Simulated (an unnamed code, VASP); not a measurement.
**Cross-check of TaN between VASP and the unnamed code**

Aim: how closely do two programs agree when they are given the same cell, functional and k mesh? The cell is taken from a series of runs on this material, whose earlier steps may have relaxed, scaled, displaced or heated it; both programs get it as it stands.

Main program and level: unnamed code; plane waves, with VASP 6.6.1 beside it; LDA.

## 1. Set-up

The structure is trigonal, space group R-3m (No. 166). The conventional cell has a = 3.105 Å, b = 3.105 Å, c = 7.420 Å, α = 90.00°, β = 90.00°, γ = 120.00°. Nearest to N lie 6 Ta at 2.18 Å. Nearest to Ta lie 6 N at 2.18 Å. Farther neighbours and most contacts between anions are not listed.

## 2. The unnamed code: zone-centre phonons, LDA

The unnamed code runs on its PAW soft_1 files.

Second derivatives magnify differences that forces hide, and they need a tight electronic threshold.

input.yaml

```yaml
crystal:
  lattice:
    - [-0.0357975959, 2.1597486119, 2.1597486119]
    - [2.1597486119, -0.0357975959, 2.1597486119]
    - [2.1597486119, 2.1597486119, -0.0357975959]
  atoms:
    - { symbol: "N", position: [0.0, 0.0, 0.0] }
    - { symbol: Ta, position: [0.5, 0.5, 0.5] }
kpoints:
  mp_grid: { grid: [16, 16, 16] }
hamiltonian:
  xc: lda
  pseudopotentials: { kind: paw, paw: { folder: soft_1 }, xc_functional: pbe }
scf:
  occupations: { method: methfessel_paxton, width: 0.2 }
output:
  eigenvalues: true
phonons:
  method: dfpt
```

Command:

```sh
> dft run input.yaml --threads 4 --pin off --max-ram 10240MiB --backend cpu --events-out ev --progress --plain --runs-dir out
```

Numbers of over 12 decimals in the logs are rounded to 6 here.

Output:

```text
Engine: dft, aarch64-unknown-linux-gnu
Pseudopotentials: kind: paw
Pseudopotential: N, paw, valence charge 5, recommended cutoff 420 eV (normal), soft_1/N.paw
Pseudopotential: Ta, paw, valence charge 13, recommended cutoff 420 eV (normal), soft_1/Ta.paw
Functional definition: SPW92
  exchange = slater_x
  correlation = pw_c
Crystal: 2 atoms, lattice volume = 20.649 Å³
Basis set: ecut = 420 eV, 411 PW (Γ), exchange–correlation on 48×48×48 points (8 copies of the dense FFT grid, shifted against one another)
Bands: 13, of which v1, the nominal top of the filled ones, is band 9 counted from 1 (8 counted from 0)
Symmetry: 12 space group operations
k-points: 1098 of 4096 (irreducible under 2 space group operations, time reversal used)
Non-local potential: N, projectors of the file, l = 0: 2, l = 1: 2, l = 2: 1
Non-local potential: Ta, projectors of the file, l = 0: 3, l = 1: 2, l = 2: 2, l = 3: 1
PAW form: soft (Blöchl's): semilocal exchange-correlation on the pseudo side does not see the compensation charge
PAW frozen core: N, regenerated for the run's functional, and the local potential with it (the file was generated under x = pbe(κ = 0.804, μ = 0.219515), c = pbe(β = 0.066725))
PAW frozen core: Ta, regenerated for the run's functional, and the local potential with it (the file was generated under x = pbe(κ = 0.804, μ = 0.219515), c = pbe(β = 0.066725))
PAW one-centre angular grid: N, 110 points (default); XC on 64 Gauss nodes
PAW one-centre angular grid: Ta, 590 points (default); XC on 64 Gauss nodes
Initial density: superposition of atomic densities (chi_scale 0.1, normalization cell, long waves kept (reshape's long-wave potential 0.00 eV rms))
Initial wavefunctions: pseudopotential atomic-orbital guess
Functional: x = slater, c = lda
SCF iter   1: F=—  HF=-10059.586840 eV  |F-HF|=—  |Δ(HF+E_count)|=         —  Δρ=5.06e-2  dr2=5.43e-1  ethr=3.10e-3  ⟨swp⟩=5.0  Hψ=152130  notcnv=0  defer=1
automatic band count: the SCF goes on with 17 bands, as 13 were too few: the levels above may hold too much charge
preconditioner: auto → none  [metal: Δε(μ)=0.020 eV  Ē_g=16.133 eV  σ=0.200 eV  W_gap=0.08  n_scr=8 (ndim 8)  ℏωp=25.8 eV  f_vac=0.000  D(μ)=0.84/eV (n_scr^D=8)  sad-step TF]
SCF iter   2: F=—  HF=-10059.538851 eV  |F-HF|=—  |Δ(HF+E_count)|=   4.80e-2  S|Δr|=    0.00e0  Δρ=3.56e-2  dr2=3.01e-1  ethr=3.02e-3  ⟨swp⟩=1.0  Hψ=27450  notcnv=0  defer=6
SCF iter   3: F=—  HF=-10059.465090 eV  |F-HF|=—  |Δ(HF+E_count)|=   7.38e-2  S|Δr|=    0.00e0  Δρ=2.95e-3  dr2=4.49e-4  ethr=1.67e-3  ⟨swp⟩=2.4  Hψ=24632  notcnv=0  defer=6
SCF iter   4: F=—  HF=-10059.465168 eV  |F-HF|=—  |Δ(HF+E_count)|=   7.82e-5  S|Δr|=    0.00e0  Δρ=6.61e-4  dr2=1.13e-4  ethr=2.49e-6  ⟨swp⟩=2.5  Hψ=34383  notcnv=0  defer=1648
SCF iter   5: F=—  HF=-10059.465140 eV  |F-HF|=—  |Δ(HF+E_count)|=   2.77e-5  S|Δr|=    0.00e0  Δρ=7.12e-5  dr2=9.47e-7  ethr=6.27e-7  ⟨swp⟩=2.5  Hψ=23183  notcnv=0  defer=1648
SCF iter   6: F=—  HF=-10059.465139 eV  |F-HF|=—  |Δ(HF+E_count)|=   1.34e-6  S|Δr|=    0.00e0  Δρ=7.31e-6  dr2=5.67e-9  ethr=5.26e-9  ⟨swp⟩=2.3  Hψ=22972  notcnv=0  defer=1822
SCF iter   7: F=—  HF=-10059.465139 eV  |F-HF|=—  |Δ(HF+E_count)|=  2.66e-10  S|Δr|=    0.00e0  Δρ=1.32e-6  dr2=1.04e-10  ethr=3.15e-11  ⟨swp⟩=2.6  Hψ=26143  notcnv=0  defer=1822
SCF iter   8: F=-10059.465139 eV  HF=-10059.465139 eV  |F-HF|=1.82e-12  |Δ(HF+E_count)|=  4.91e-11  S|Δr|=    0.00e0  Δρ=1.31e-7  dr2=1.98e-12  ethr=1.00e-12  ⟨swp⟩=9.4  Hψ=83975  notcnv=0
SCF 1 converged in 8 iterations: F = -10059.465139 eV  dr2 = 1.98e-12
  greatest PAW one-centre occupation: 0.999 electrons in one spin orbital (limit 2), on the Ta atom at site 1 (counted from 0), in its partial waves of l = 0
DFPT response loops at Γ: preconditioner auto → Kerker (q_TF=auto, 2.667 Å⁻¹) (partly filled bands, converged f_vac=0.000); β = 1.00, the filter's whole step (`scf.mixing.beta` (0.50) is not read by the response loops under this deck's `scf.mixing.preconditioner`; to damp them name `kerker` or `kerker_dos`, under which they read `scf.mixing.beta`, and type it under 1.00, their step now; both keys bind the ground state too); Broyden in place of MSR1
SCF converged after 8 iterations
Stability not checked: this state was not tested for a lower state beside it, because cold or Methfessel-Paxton smearing, or corrected tetrahedra, fill the levels in a way that the test cannot read (fill_not_monotonic; see scf.lower_state_search)
Free energy (F): -10059.465139 eV
Harris-Foulkes:  -10059.465139 eV  (|F-HF|=1.82e-12)
Internal energy: -10059.463927 eV  (E = F + TS)
E sigma→0 (E₀):  -10059.464836 eV
Entropy (-TS):   -0.001212 eV (-0.606 meV/atom)
Fermi energy:    21.876899 eV
Step filling:    the computed levels leave a gap of 0.0000 eV = 0.0 smearing widths at the electron count; against every level under it full and every level over it empty, smearing changes F+E_penalty+E_count by -0.508 meV and its σ→0 estimate by -0.205 meV
--- Per-component energies (eV) ---
  E_band       = -40.647991
  E_kinetic    = 527.119195
  E_local      = -555.242641  (includes V_loc(G=0)·N_el)
  E_nonlocal   = 30.446036
  E_hartree    = 198.793680
  E_xc         = -379.369425
  E_vxc        = -311.640506  (∫ρ·V_xc dr)
  E_paw        = -8176.838092  (= ΣΔE_a)
  E_vpaw       = -128.918312  (= ΣTr[D̂ρ^β])
  E_aug_tail   = 0.000900  (compensation charges beyond the density's cutoff)
  E_ewald      = -1704.712620
  E_core_change = 0.339041  (= ΣΔE_core)
  E_smearing   = -0.001212  (= −TS)
  E_closure    = 0.000000  (closes the sum)
  Σ components = -10059.465139   (vs F -10059.465139, Δ=0.00e0)
--- Band table (eV; the first three rows and the last of 1098) ---
  k-point 0: bands = [... 5 lower, 17.9742, 17.9742, 18.1137, 19.5496, 19.5496, 19.9541, 21.9266, 21.9266, ... 4 higher]
  k-point 1: bands = [... 5 lower, 17.4547, 17.6057, 17.7556, 19.7272, 19.8108, 20.1204, 22.3307, 22.3333, ... 4 higher]
  k-point 2: bands = [... 5 lower, 16.4070, 16.8616, 17.0368, 20.1132, 20.2188, 20.4804, 23.3143, 23.3165, ... 4 higher]
  k-point 1097: bands = [... 5 lower, 11.3282, 13.9577, 13.9577, 24.0250, 24.0250, 24.0883, 25.7910, 29.8516, ... 4 higher]
--- Phonons (Γ-DFPT): 2 representative perturbations + reference, on 1098 of 4096 k-points (Σ response iterations 6) ---
  k mesh reduced under 2 symmetry operations, with k and −k counted as one. Each operation leaves every solved perturbation unchanged. A smaller set is not used because it would not reduce the number of displacements times k-points to solve
  ASR residual: 7.177e-5 → 0.000e0 eV/Å²; symmetrization residual: 5.787e-7 eV/Å²
  ASR residual per site (eV/Å²): 2.70e-5 7.18e-5
  Γ frequencies (cm⁻¹): 0.00 0.00 0.00 407.43 421.28 421.28
  non-analytic LO–TO correction: not included (Born effective charges unavailable; polar crystals: no LO–TO splitting at Γ)
```

It took 24 s on 4 threads of Arm Neoverse V1, shared host; peak memory 1.1 GiB.

## 3. VASP: zone-centre phonons, LDA

The same cell, functional (in two slightly different forms), mesh and smearing now go to VASP, with its own data sets.

Lines of VASP's logs that name or quote its potential files are left out.

INCAR

```
SYSTEM = TaN
PREC = Accurate
ENCUT = 600
EDIFF = 1E-08
NELM = 120
ISMEAR = 1
SIGMA = 0.2
LREAL = .FALSE.
ALGO = Normal
GGA = CA
NBANDS = 14
LASPH = .TRUE.
LORBIT = 11
LWAVE = .FALSE.
LCHARG = .FALSE.
ISIF = 2
IBRION = 8
GGA_COMPAT = .FALSE.
KPAR = 2
```

POSCAR

```
TaN
1.0
   -0.0357975959      2.1597486119      2.1597486119
    2.1597486119     -0.0357975959      2.1597486119
    2.1597486119      2.1597486119     -0.0357975959
N Ta
1 1
Direct
    0.0000000000      0.0000000000      0.0000000000
    0.5000000000      0.5000000000      0.5000000000
```

KPOINTS

```
Automatic mesh
0
Gamma
16 16 16
0 0 0
```

The projector-augmented-wave data sets are N and Ta_pv (LDA family, release 64).

Command:

```sh
> mpirun -np 2 vasp_std
```

Output:

```text
[banner, memory and clock lines left out]
running    2 mpi-ranks, on    1 nodes
 distrk:  each k-point on    1 cores,    2 groups
 distr:  one band on    1 cores,    1 groups

 POSCAR found type information on POSCAR N Ta
 POSCAR found :  2 types and       2 ions
 LDA part: xc-table for (Slater(with rela. corr.)+CA(PZ))
 , standard interpolation
 POSCAR, INCAR and KPOINTS ok, starting setup
 FFT: planning ... GRIDC
 FFT: planning ... GRID_SOFT
 FFT: planning ... GRID
 WAVECAR not read
 entering main loop
       N       E                     dE             d eps       ncg     rms          rms(c)
DAV:   1     0.945630709889E+02    0.94563E+02   -0.97870E+03 11684   0.135E+03
DAV:   2    -0.241372372359E+02   -0.11870E+03   -0.11187E+03 14136   0.330E+02
DAV:   3    -0.271600539424E+02   -0.30228E+01   -0.29827E+01 13496   0.473E+01
DAV:   4    -0.271752194084E+02   -0.15165E-01   -0.15160E-01 13724   0.352E+00
DAV:   5    -0.271753287584E+02   -0.10935E-03   -0.10935E-03 13390   0.273E-01    0.254E+01
DAV:   6    -0.242957987067E+02    0.28795E+01   -0.65604E+00 12534   0.282E+01    0.107E+01
DAV:   7    -0.241866296813E+02    0.10917E+00   -0.38289E-01 15072   0.563E+00    0.721E+00
DAV:   8    -0.241478405069E+02    0.38789E-01   -0.12619E-01 14274   0.320E+00    0.121E+00
DAV:   9    -0.241446105966E+02    0.32299E-02   -0.91138E-03 13512   0.839E-01    0.269E-01
DAV:  10    -0.241444372249E+02    0.17337E-03   -0.44196E-04 15580   0.258E-01    0.774E-02
DAV:  11    -0.241444217531E+02    0.15472E-04   -0.36029E-05 12714   0.660E-02    0.144E-02
DAV:  12    -0.241444216155E+02    0.13757E-06   -0.20407E-06 15126   0.138E-02    0.333E-03
DAV:  13    -0.241444215982E+02    0.17298E-07   -0.66929E-08 13368   0.245E-03    0.757E-04
DAV:  14    -0.241444215993E+02   -0.11505E-08   -0.28246E-09  9552   0.581E-04
   1 F= -.24144422E+02 E0= -.24144009E+02  d E =-.123725E-02
 Linear response reoptimize wavefunctions to high precision
DAV:   1    -0.241444215990E+02    0.33560E-09   -0.62491E-10  9126   0.263E-04
DAV:   2    -0.241444215990E+02   -0.68212E-11   -0.95388E-11  7302   0.869E-05
 Linear response DOF=           2
 Linear response progress:
  Degree of freedom:   1/  2
       N       E                     dE             d eps       ncg     rms          rms(c)
RMM:   1    -0.232900229703E+00   -0.23290E+00    0.15234E-01 66256   0.298E+00
RMM:   2    -0.229013868374E+00    0.38864E-02   -0.42860E-03 52622   0.499E-01    0.158E-01
RMM:   3    -0.229865030159E+00   -0.85116E-03   -0.91268E-04 47391   0.185E-01    0.801E-02
RMM:   4    -0.231215898512E+00   -0.13509E-02   -0.46717E-04 48177   0.129E-01    0.220E-02
RMM:   5    -0.231316299745E+00   -0.10040E-03   -0.19754E-05 55494   0.321E-02    0.291E-03
RMM:   6    -0.231317239760E+00   -0.94001E-06   -0.16475E-06 55271   0.715E-03    0.764E-04
RMM:   7    -0.231309924504E+00    0.73153E-05   -0.16132E-07 55699   0.192E-03    0.352E-04
RMM:   8    -0.231311526864E+00   -0.16024E-05   -0.13506E-08 60040   0.647E-04    0.115E-04
RMM:   9    -0.231311222983E+00    0.30388E-06   -0.69565E-09 58598   0.211E-04    0.249E-05
RMM:  10    -0.231311015129E+00    0.20785E-06   -0.37489E-09 62476   0.728E-05    0.132E-05
RMM:  11    -0.231311030875E+00   -0.15746E-07   -0.32456E-09 58784   0.223E-05    0.539E-06
RMM:  12    -0.231311060491E+00   -0.29616E-07   -0.19117E-09 57448   0.876E-06    0.174E-06
RMM:  13    -0.231311060049E+00    0.44211E-09   -0.25691E-10 41168   0.389E-06    0.413E-07
 first order change of Fermi-energy  -0.10088E-03
 force on displaced ion       1 direction 1 :  -8.424   0.187   0.187
 Linear response progress:
  Degree of freedom:   2/  2
       N       E                     dE             d eps       ncg     rms          rms(c)
RMM:   1    -0.134591273803E+00   -0.13459E+00    0.11381E+01 32087   0.240E+01
RMM:   2    -0.163399360536E+00   -0.28808E-01   -0.27668E-02 48843   0.146E+00    0.109E-01
RMM:   3    -0.162762836857E+00    0.63652E-03   -0.20151E-03 57056   0.276E-01    0.507E-02
RMM:   4    -0.162330020038E+00    0.43282E-03   -0.17096E-04 61600   0.846E-02    0.186E-02
RMM:   5    -0.162158672859E+00    0.17135E-03   -0.19411E-05 62038   0.238E-02    0.471E-03
RMM:   6    -0.162148084654E+00    0.10588E-04   -0.28293E-06 59363   0.849E-03    0.838E-04
RMM:   7    -0.162146447379E+00    0.16373E-05   -0.81094E-07 62866   0.242E-03    0.304E-04
RMM:   8    -0.162148054679E+00   -0.16073E-05   -0.44963E-07 66203   0.836E-04    0.881E-05
RMM:   9    -0.162148937232E+00   -0.88255E-06   -0.28040E-07 63407   0.326E-04    0.424E-05
RMM:  10    -0.162149372971E+00   -0.43574E-06   -0.14764E-07 57824   0.204E-04    0.741E-06
RMM:  11    -0.162149377231E+00   -0.42596E-08   -0.86433E-08 68768   0.878E-05    0.577E-06
 first order change of Fermi-energy   0.37426E-03
 force on displaced ion       2 direction 1 :  -8.426   0.188   0.188
 Linear response finished
```

OUTCAR, selected parts (step 3):

```text
ion  position               nearest neighbor table
   1  0.000  0.000  0.000-   2 2.18   2 2.18   2 2.18   2 2.18   2 2.18   2 2.18
   2  0.500  0.500  0.500-   1 2.18   1 2.18   1 2.18   1 2.18   1 2.18   1 2.18

  LATTYP: Found a trigonal (rhomboedric) cell.
 ALAT       =     3.0545555489
 COS(alpha) =     0.4833587141

 Subroutine GETGRP returns: Found 12 space group operations
 (whereof 12 operations were pure point group operations)

The static configuration has the point symmetry D_3d.

 Found    417 irreducible k-points:

   k-points           NKPTS =    417   k-points in BZ     NKDIM =    417   number of bands    NBANDS=     14

   dimension x,y,z NGX =    24 NGY =   24 NGZ =   24
   dimension x,y,z NGXF=    48 NGYF=   48 NGZF=   48

   ENCUT  =  600.0 eV  44.10 Ry    6.64 a.u.   6.10  6.10  6.10*2*pi/ulx,y,z

   NELECT =      16.0000    total number of electrons

 k-points in reciprocal lattice and weights: Automatic mesh
   0.00000000  0.00000000  0.00000000       0.000
   0.06250000  0.00000000  0.00000000       0.001
   0.12500000  0.00000000  0.00000000       0.001
   0.18750000  0.00000000  0.00000000       0.001
   0.25000000  0.00000000  0.00000000       0.001
   0.31250000  0.00000000  0.00000000       0.001
   0.37500000  0.00000000  0.00000000       0.001
   0.43750000  0.00000000  0.00000000       0.001
   0.50000000  0.00000000  0.00000000       0.001
[...]
-0.43750000  0.50000000  0.43750000       0.001
   0.50000000  0.50000000  0.50000000       0.000

 average (electrostatic) potential at core
       1 -60.6850       2 -34.8521

  Total        0.0367855      0.0367855      0.0367855      0.1233536      0.1233536      0.1233536
  in kB        2.8541882      2.8541882      2.8541882      9.5710236      9.5710236      9.5710236
  external PRESSURE =       2.8541882 kB  Pullay stress =       0.0000000 kB

  energy-cutoff  :      600.00
  volume of cell :       20.65
      direct lattice vectors                 reciprocal lattice vectors
    -0.035797596  2.159748612  2.159748612    -0.225830660  0.229636866  0.229636866
     2.159748612 -0.035797596  2.159748612     0.229636866 -0.225830660  0.229636866
     2.159748612  2.159748612 -0.035797596     0.229636866  0.229636866 -0.225830660

 POSITION                                       TOTAL-FORCE (eV/Angst)
 -----------------------------------------------------------------------------------
      0.00000      0.00000      0.00000        -0.000000      0.000000     -0.000000
      2.14185      2.14185      2.14185         0.000000     -0.000000      0.000000
 -----------------------------------------------------------------------------------
    total drift:                                0.000000     -0.000000     -0.000000

 Eigenvectors and eigenvalues of the dynamical matrix
 ----------------------------------------------------

   1 f  =   12.725793 THz    79.958515 2PiTHz  424.486759 cm-1    52.629627 meV
             X         Y         Z           dx          dy          dz
      0.000000  0.000000  0.000000    -0.393311   -0.393311    0.786623
      2.141850  2.141850  2.141850     0.109421    0.109421   -0.218841

   2 f  =   12.725793 THz    79.958515 2PiTHz  424.486759 cm-1    52.629627 meV
             X         Y         Z           dx          dy          dz
      0.000000  0.000000  0.000000    -0.681235    0.681235    0.000000
      2.141850  2.141850  2.141850     0.189522   -0.189522   -0.000000

   3 f  =   12.303538 THz    77.305406 2PiTHz  410.401837 cm-1    50.883320 meV
             X         Y         Z           dx          dy          dz
      0.000000  0.000000  0.000000    -0.556228   -0.556228   -0.556228
      2.141850  2.141850  2.141850     0.154738    0.154738    0.154738

   4 f/i=    0.000314 THz     0.001975 2PiTHz    0.010487 cm-1     0.001300 meV
             X         Y         Z           dx          dy          dz
      0.000000  0.000000  0.000000     0.154738    0.154738    0.154738
      2.141850  2.141850  2.141850     0.556228    0.556228    0.556228

   5 f/i=    0.000453 THz     0.002843 2PiTHz    0.015095 cm-1     0.001872 meV
             X         Y         Z           dx          dy          dz
      0.000000  0.000000  0.000000     0.110223    0.108616   -0.218839
      2.141850  2.141850  2.141850     0.396196    0.390420   -0.786616

   6 f/i=    0.000453 THz     0.002843 2PiTHz    0.015095 cm-1     0.001872 meV
             X         Y         Z           dx          dy          dz
      0.000000  0.000000  0.000000    -0.189056    0.189984   -0.000928
      2.141850  2.141850  2.141850    -0.679562    0.682896   -0.003335

 ELASTIC MODULI CONTR FROM IONIC RELAXATION (kBar)
 Direction    XX          YY          ZZ          XY          YZ          ZX
 --------------------------------------------------------------------------------
 XX           0.0000      0.0000      0.0000      0.0000      0.0000      0.0000
 YY           0.0000      0.0000      0.0000      0.0000      0.0000      0.0000
 ZZ           0.0000      0.0000      0.0000      0.0000      0.0000      0.0000
 XY           0.0000      0.0000      0.0000      0.0000      0.0000      0.0000
 YZ           0.0000      0.0000      0.0000      0.0000      0.0000      0.0000
 ZX           0.0000      0.0000      0.0000      0.0000      0.0000      0.0000
 --------------------------------------------------------------------------------
```

## 4. Comparison

Known differences besides the potentials themselves: the two LDA forms differ slightly; the data sets hold 18 valence electrons in the unnamed code (on its PAW soft_1 files) and 16 in VASP; the cutoff is 420 eV in the unnamed code and 600 eV in VASP; VASP's log shows a relativistic correction to its local exchange, the unnamed code's none. Total energies have different zeros and are not compared.

Both answers:

| quantity | unnamed code | VASP | difference |
| --- | --- | --- | --- |
| optical mode 1 (cm⁻¹) | 407.4 | 410.4 | -0.72 % |
| optical mode 2 to 3 (cm⁻¹) | 421.3 | 424.5 | -0.76 % |

Modes are paired by rising frequency, not by their patterns, so a pair may set unlike modes beside each other; they are those without the splitting of longitudinal modes.

## 5. Results

```
r.m.s. difference of the optical zone-centre modes, each program's sorted by frequency (zone-centre phonons, LDA) : 3.1 cm⁻¹
difference in optical mode 2 to 3 (zone-centre phonons, LDA)                                                      : -0.8 %
```

What this shows: The r.m.s. difference of the optical zone-centre modes, each program's sorted by frequency is 3.1 cm⁻¹ (zone-centre phonons, LDA). The data sets hold unlike numbers of valence electrons (18 in the unnamed code and 16 in VASP), so part of the differences may come from the potentials. Among the rows given in per cent, the largest difference of the zone-centre phonons, LDA pair is in optical mode 2 to 3, -0.8 %. Such differences can come from data sets, numerical settings and the points named under the comparisons, not from the functional's error against experiment.

[Lines on the potential files, build, host, timing and source positions are cut from VASP's logs without a mark.]

[Logs are printed without paths, hosts, clocks, repeated set-up lines and the standing remarks that a program may print on its own settings, such as how far it seeks lower states.]

[Hosts, paths, dates, database ids (printed as entryN), source tags and the programs' standing remarks are cut or masked in the printed files.]

[VASP runs that did not converge can be left out without a line of their own.]
